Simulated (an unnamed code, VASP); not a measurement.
# NaV2P2: VASP beside the unnamed code

Wanted: the spread between two codes on one cell, functional and k mesh. The cell is invented: As first built, before any earlier steps moved the atoms (in the runner's words): it takes the KFe2P2 structure with some of its atoms replaced by other elements, volume scaled by an estimate. It may not be a known or stable phase. The cell is taken from a series of VASP runs on this material, whose earlier steps may have relaxed, scaled or displaced it; both programs get it as it stands.

Program: the unnamed code. Level of theory: plane waves, with VASP 6.6.1 beside it; relaxation of cell and atoms at PBE. Results are calculated unless marked as measured.

## (1) The starting structure

It takes space group I4/mmm (No. 139, tetragonal). Conventional cell: a = 3.822 Å, b = 3.822 Å, c = 10.536 Å, α = 90.00°, β = 90.00°, γ = 90.00°. V has 4 P at 2.40 Å and 4 V at 2.70 Å and 4 Na at 3.25 Å nearest. Nearest to P lie 1 P at 2.38 Å and 4 V at 2.40 Å and 4 Na at 2.95 Å. Na has 8 P at 2.95 Å and 8 V at 3.25 Å nearest. As first built, before any earlier steps moved the atoms (in the runner's words): sites of the KFe2P2 structure (space group 139) filled with other elements, volume scaled by an estimate. Farther neighbours are not listed.

As a file:

```cif
data_structure
_symmetry_space_group_name_H-M 'I4/mmm'
_symmetry_Int_Tables_number 139
_cell_length_a 3.8221
_cell_length_b 3.8221
_cell_length_c 10.5359
_cell_angle_alpha 90.000
_cell_angle_beta 90.000
_cell_angle_gamma 90.000
_cell_volume 153.92
loop_
_atom_site_label
_atom_site_type_symbol
_atom_site_symmetry_multiplicity
_atom_site_Wyckoff_symbol
_atom_site_fract_x
_atom_site_fract_y
_atom_site_fract_z
_atom_site_occupancy
V1 V 4 d 0.00000 0.50000 0.25000 1
P1 P 4 e 0.00000 0.00000 0.38712 1
Na1 Na 2 a 0.00000 0.00000 0.00000 1
```

## (2) VASP: relaxation of cell and atoms, PBE

The relaxed volume is the usual yardstick between codes: its relative difference is about their pressure difference at one cell divided by the bulk modulus.

Lines of VASP's logs that name or quote its potential files are left out.

File INCAR:

```
SYSTEM = NaV2P2
PREC = Accurate
ENCUT = 520
EDIFF = 1E-06
NELM = 100
ISMEAR = -1
SIGMA = 0.05
LREAL = .FALSE.
ALGO = Normal
GGA = PE
NBANDS = 30
ISPIN = 2
MAGMOM = 2 2 0 0 0
LMAXMIX = 4
LORBIT = 11
LWAVE = .FALSE.
LCHARG = .FALSE.
KPAR = 2
IBRION = 2
NSW = 60
ISIF = 3
EDIFFG = -0.01
```

File POSCAR:

```
NaV2P2
1.0
   -1.9110641268      1.9110641268      5.2679736270
    1.9110641268     -1.9110641268      5.2679736270
    1.9110641268      1.9110641268     -5.2679736270
V P Na
2 2 1
Direct
    0.7500000000      0.2500000000      0.5000000000
    0.2500000000      0.7500000000      0.5000000000
    0.3871222616      0.3871222616      0.0000000000
    0.6128777384      0.6128777384      0.0000000000
    0.0000000000      0.0000000000      0.0000000000
```

File KPOINTS:

```
Automatic mesh
0
Gamma
7 7 7
0 0 0
```

PAW data sets: V_sv, P and Na_pv (PBE family, release 64).

Launch:

```sh
> mpirun -np 2 vasp_std
```

Numbers of over 12 decimals in the logs are rounded to 6 here.

What it wrote:

```text
[banner, memory and clock lines left out]
running    2 mpi-ranks, on    1 nodes
 distrk:  each k-point on    1 cores,    2 groups
 distr:  one band on    1 cores,    1 groups

 POSCAR found type information on POSCAR V P Na
 POSCAR found :  3 types and       5 ions
 LDA part: xc-table for (Slater+PW92), standard interpolation
 POSCAR, INCAR and KPOINTS ok, starting setup
 FFT: planning ... GRIDC
 FFT: planning ... GRID_SOFT
 FFT: planning ... GRID
 WAVECAR not read
 entering main loop
       N       E                     dE             d eps       ncg     rms          rms(c)
DAV:   1     0.523293282010E+03    0.52329E+03   -0.23804E+04  5216   0.157E+03
DAV:   2    -0.179504708836E+01   -0.52509E+03   -0.50991E+03  4830   0.491E+02
DAV:   3    -0.348473839470E+02   -0.33052E+02   -0.31757E+02  6030   0.127E+02
DAV:   4    -0.357899355235E+02   -0.94255E+00   -0.93822E+00  5666   0.210E+01
DAV:   5    -0.358128005894E+02   -0.22865E-01   -0.22857E-01  6000   0.348E+00    0.311E+01
DAV:   6    -0.342035587250E+02    0.16092E+01   -0.37413E+01  5992   0.420E+01    0.110E+01
DAV:   7    -0.330705735096E+02    0.11330E+01   -0.10455E+01  5644   0.264E+01    0.859E+00
DAV:   8    -0.329234583544E+02    0.14712E+00   -0.12227E+00  5460   0.746E+00    0.220E+00
DAV:   9    -0.329181199773E+02    0.53384E-02   -0.10607E-01  6046   0.195E+00    0.955E-01
DAV:  10    -0.329179991742E+02    0.12080E-03   -0.43506E-03  5570   0.475E-01    0.352E-01
DAV:  11    -0.329172712992E+02    0.72787E-03   -0.32838E-03  5754   0.458E-01    0.128E-01
DAV:  12    -0.329172905592E+02   -0.19260E-04   -0.36062E-04  5776   0.140E-01    0.731E-02
DAV:  13    -0.329173003907E+02   -0.98315E-05   -0.55596E-05  5886   0.450E-02    0.323E-02
DAV:  14    -0.329173008749E+02   -0.48419E-06   -0.18822E-05  5006   0.273E-02    0.124E-02
DAV:  15    -0.329173020493E+02   -0.11744E-05   -0.33223E-06  4794   0.123E-02    0.572E-03
DAV:  16    -0.329173020430E+02    0.63319E-08   -0.30436E-07  2994   0.426E-03
   1 F= -.32917302E+02 E0= -.32913991E+02  d E =-.329173E+02  mag=     0.0000
[...]
2 F= -.32917568E+02 E0= -.32914269E+02  d E =-.265775E-03  mag=    -0.0000
[...]
3 F= -.32917793E+02 E0= -.32914489E+02  d E =-.490607E-03  mag=    -0.0000
 curvature:  -0.30 expect dE=-0.417E-04 dE for cont linesearch -0.786E-07
 trial: gam= 0.07102 g(F)=  0.187E-04 g(S)=  0.119E-03 ort = 0.207E-04 (trialstep = 0.919E+00)
 search vector abs. value=  0.149E-03
 bond charge predicted
       N       E                     dE             d eps       ncg     rms          rms(c)
DAV:   1    -0.329182361020E+02   -0.44256E-03   -0.14365E-02  4920   0.124E+00    0.138E-01
DAV:   2    -0.329179726510E+02    0.26345E-03   -0.88585E-04  5340   0.234E-01    0.852E-02
DAV:   3    -0.329179102552E+02    0.62396E-04   -0.25548E-04  5500   0.134E-01    0.402E-02
DAV:   4    -0.329178859519E+02    0.24303E-04   -0.55917E-05  5576   0.590E-02    0.119E-02
DAV:   5    -0.329178847787E+02    0.11732E-05   -0.62322E-06  4672   0.164E-02    0.408E-03
DAV:   6    -0.329178847606E+02    0.18092E-07   -0.43167E-07  2820   0.502E-03
   4 F= -.32917885E+02 E0= -.32914610E+02  d E =-.921110E-04  mag=     0.0000
 trial-energy change:   -0.000092  1 .order   -0.000089   -0.000128   -0.000051
 step:   1.5236(harm=  1.5236)  dis= 0.00083  next Energy=   -32.917899 (dE=-0.106E-03)
 reached required accuracy - stopping structural energy minimisation
```

From OUTCAR (step 2):

```text
ion  position               nearest neighbor table
   1  0.750  0.250  0.500-   3 2.40   4 2.40   3 2.40   4 2.40   2 2.70   2 2.70   2 2.70   2 2.70

  LATTYP: Found a body centered tetragonal cell.
 ALAT       =     3.8221282536
 C/A-ratio  =     2.7565655977

 Subroutine GETGRP returns: Found 16 space group operations
 (whereof 16 operations were pure point group operations)

The static configuration has the point symmetry D_4h.

 Found     40 irreducible k-points:

   k-points           NKPTS =     40   k-points in BZ     NKDIM =     40   number of bands    NBANDS=     30

   dimension x,y,z NGX =    48 NGY =   48 NGZ =   48
   dimension x,y,z NGXF=    96 NGYF=   96 NGZF=   96

   ENCUT  =  520.0 eV  38.22 Ry    6.18 a.u.  11.01 11.01 11.01*2*pi/ulx,y,z

   NELECT =      43.0000    total number of electrons

 k-points in reciprocal lattice and weights: Automatic mesh
   0.00000000  0.00000000  0.00000000       0.003
   0.14285714  0.00000000 -0.00000000       0.023
   0.28571429  0.00000000  0.00000000       0.023
   0.42857143  0.00000000 -0.00000000       0.023
   0.14285714  0.14285714 -0.00000000       0.023
   0.28571429  0.14285714 -0.00000000       0.047
   0.42857143  0.14285714 -0.00000000       0.047
  -0.42857143  0.14285714  0.00000000       0.047
  -0.28571429  0.14285714  0.00000000       0.047
[...]
-0.42857143  0.42857143  0.42857143       0.012
  -0.42857143 -0.42857143  0.42857143       0.006

 average (electrostatic) potential at core
       1 -73.0421       2 -73.0421       3 -81.2678       4 -81.2678       5 -42.0350

 E-fermi :   7.4955

 spin component 1
 k-point     1 :       0.0000    0.0000    0.0000
  band No.  band energies     occupation
    ...
     17       4.3375      1.00000
     18       5.5910      1.00000
     19       5.8996      1.00000
     20       5.8996      1.00000
     21       6.9245      0.99999
     22       7.9255      0.00018
     23       9.2406      0.00000
     24       9.2406      0.00000
     25       9.4331      0.00000
     26       9.6062      0.00000
    ...

 k-point     2 :       0.1429    0.0000   -0.0000
  band No.  band energies     occupation
    ...
     17       4.4762      1.00000
     18       5.5037      1.00000
     19       5.7271      1.00000
     20       5.7851      1.00000
     21       6.9251      0.99999
     22       7.9427      0.00013
     23       8.9408      0.00000
     24       9.0073      0.00000
     25       9.0200      0.00000
     26       9.4590      0.00000
    ...

 k-point     3 :       0.2857    0.0000    0.0000
  band No.  band energies     occupation
    ...
     17       4.3732      1.00000
     18       5.2191      1.00000
     19       5.4700      1.00000
     20       6.1591      1.00000
     21       6.9037      0.99999
     22       7.9318      0.00016
     23       8.4436      0.00000
     24       8.4716      0.00000
     25       8.6629      0.00000
     26       9.2026      0.00000
    ...

 k-point     4 :       0.4286    0.0000   -0.0000
  band No.  band energies     occupation
    ...
     17       4.3116      1.00000
     18       5.1392      1.00000
     19       5.6885      1.00000
     20       6.8249      1.00000
     21       7.0137      0.99993
     22       7.6454      0.04746
     23       7.7939      0.00255
     24       7.9366      0.00015
     25       8.2604      0.00000
     26       9.4006      0.00000
    ...

 k-point     5 :       0.1429    0.1429   -0.0000
  band No.  band energies     occupation
    ...
     17       4.6657      1.00000
     18       5.1012      1.00000
     19       5.5642      1.00000
     20       5.8434      1.00000
     21       6.8625      1.00000
     22       7.8944      0.00034
     23       8.6977      0.00000
     24       8.8266      0.00000
     25       8.9202      0.00000
     26       9.3460      0.00000
    ...

 k-point     6 :       0.2857    0.1429   -0.0000
  band No.  band energies     occupation
    ...
     17       4.4802      1.00000
     18       5.0757      1.00000
     19       5.3513      1.00000
     20       6.1601      1.00000
     21       6.7301      1.00000
     22       7.7051      0.01489
     23       8.3714      0.00000
     24       8.5294      0.00000
     25       8.6011      0.00000
     26       9.1429      0.00000
    ...

  Total       -0.0187214     -0.0187214      0.0341516      0.0000000      0.0000000      0.0000000
  in kB       -0.3884113     -0.3884113      0.7085399      0.0000000      0.0000000      0.0000000
  external PRESSURE =      -0.0227609 kB  Pullay stress =       0.0000000 kB

  energy-cutoff  :      520.00
  volume of cell :       77.22
      direct lattice vectors                 reciprocal lattice vectors
    -1.911680306  1.911680306  5.282827888     0.000000000  0.261550008  0.094646279
     1.911680306 -1.911680306  5.282827888     0.261550008  0.000000000  0.094646279
     1.911680306  1.911680306 -5.282827888     0.261550008  0.261550008  0.000000000

 POSITION                                       TOTAL-FORCE (eV/Angst)
 -----------------------------------------------------------------------------------
     -0.00000      1.91168      2.64141         0.000000      0.000000     -0.000000
      1.91168     -0.00000      2.64141         0.000000      0.000000     -0.000000
      1.91168      1.91168     -1.19209         0.000000      0.000000     -0.005130
      0.00000      0.00000      6.47492        -0.000000     -0.000000      0.005130
      1.91168      1.91168     -5.28283         0.000000      0.000000      0.000000
 -----------------------------------------------------------------------------------
    total drift:                                0.000000     -0.000000      0.000000

  FREE ENERGIE OF THE ION-ELECTRON SYSTEM (eV)
  ---------------------------------------------------
  free  energy   TOTEN  =       -32.9178847606 eV

  energy  without entropy=      -32.9113345157  energy(sigma->0) =      -32.91460964

 reached required accuracy - stopping structural energy minimisation

 total charge
# of ion       s       p       d       tot
------------------------------------------
    1        2.261   6.220   3.134  11.615
    2        2.261   6.220   3.134  11.615
    3        1.019   1.512   0.000   2.531
    4        1.019   1.512   0.000   2.531
    5        0.077   6.003   0.000   6.080
--------------------------------------------------
tot          6.635  21.468   6.269  34.372

 magnetization (x)
# of ion       s       p       d       tot
------------------------------------------
    1       -0.000  -0.000   0.000  -0.000
    2       -0.000  -0.000   0.000  -0.000
    3        0.000   0.000   0.000   0.000
    4        0.000   0.000   0.000   0.000
    5       -0.000  -0.000   0.000  -0.000
--------------------------------------------------
tot          0.000   0.000   0.000   0.000

[... 1 further part left out ...]
```

CONTCAR:

```
NaV2P2
   1.00000000000000
    -1.9116803060128096    1.9116803060128096    5.2828278884211120
     1.9116803060128096   -1.9116803060128096    5.2828278884211120
     1.9116803060128096    1.9116803060128096   -5.2828278884211120
  V               P               Na
     2     2     1
Direct
     0.7500000000000000    0.2500000000000000    0.5000000000000000
     0.2500000000000000    0.7500000000000000    0.5000000000000000
     0.3871733572768470    0.3871733572768470    1.0000000000000000
     0.6128266427231530    0.6128266427231530    0.0000000000000000
     0.0000000000000000    0.0000000000000000    1.0000000000000000
```

The run keeps the 16 symmetry operations of its start, so it cannot find a distortion of lower symmetry.

(Part 1 of 2 ends here.)

[Lines on the potential files, build, host, timing and source positions are cut from VASP's logs without a mark.]

[Logs are printed without paths, hosts, clocks, repeated set-up lines and the standing remarks that a program may print on its own settings, such as how far it seeks lower states.]

[Hosts, paths, dates, database ids (printed as entryN), source tags and the programs' standing remarks are cut or masked in the printed files.]
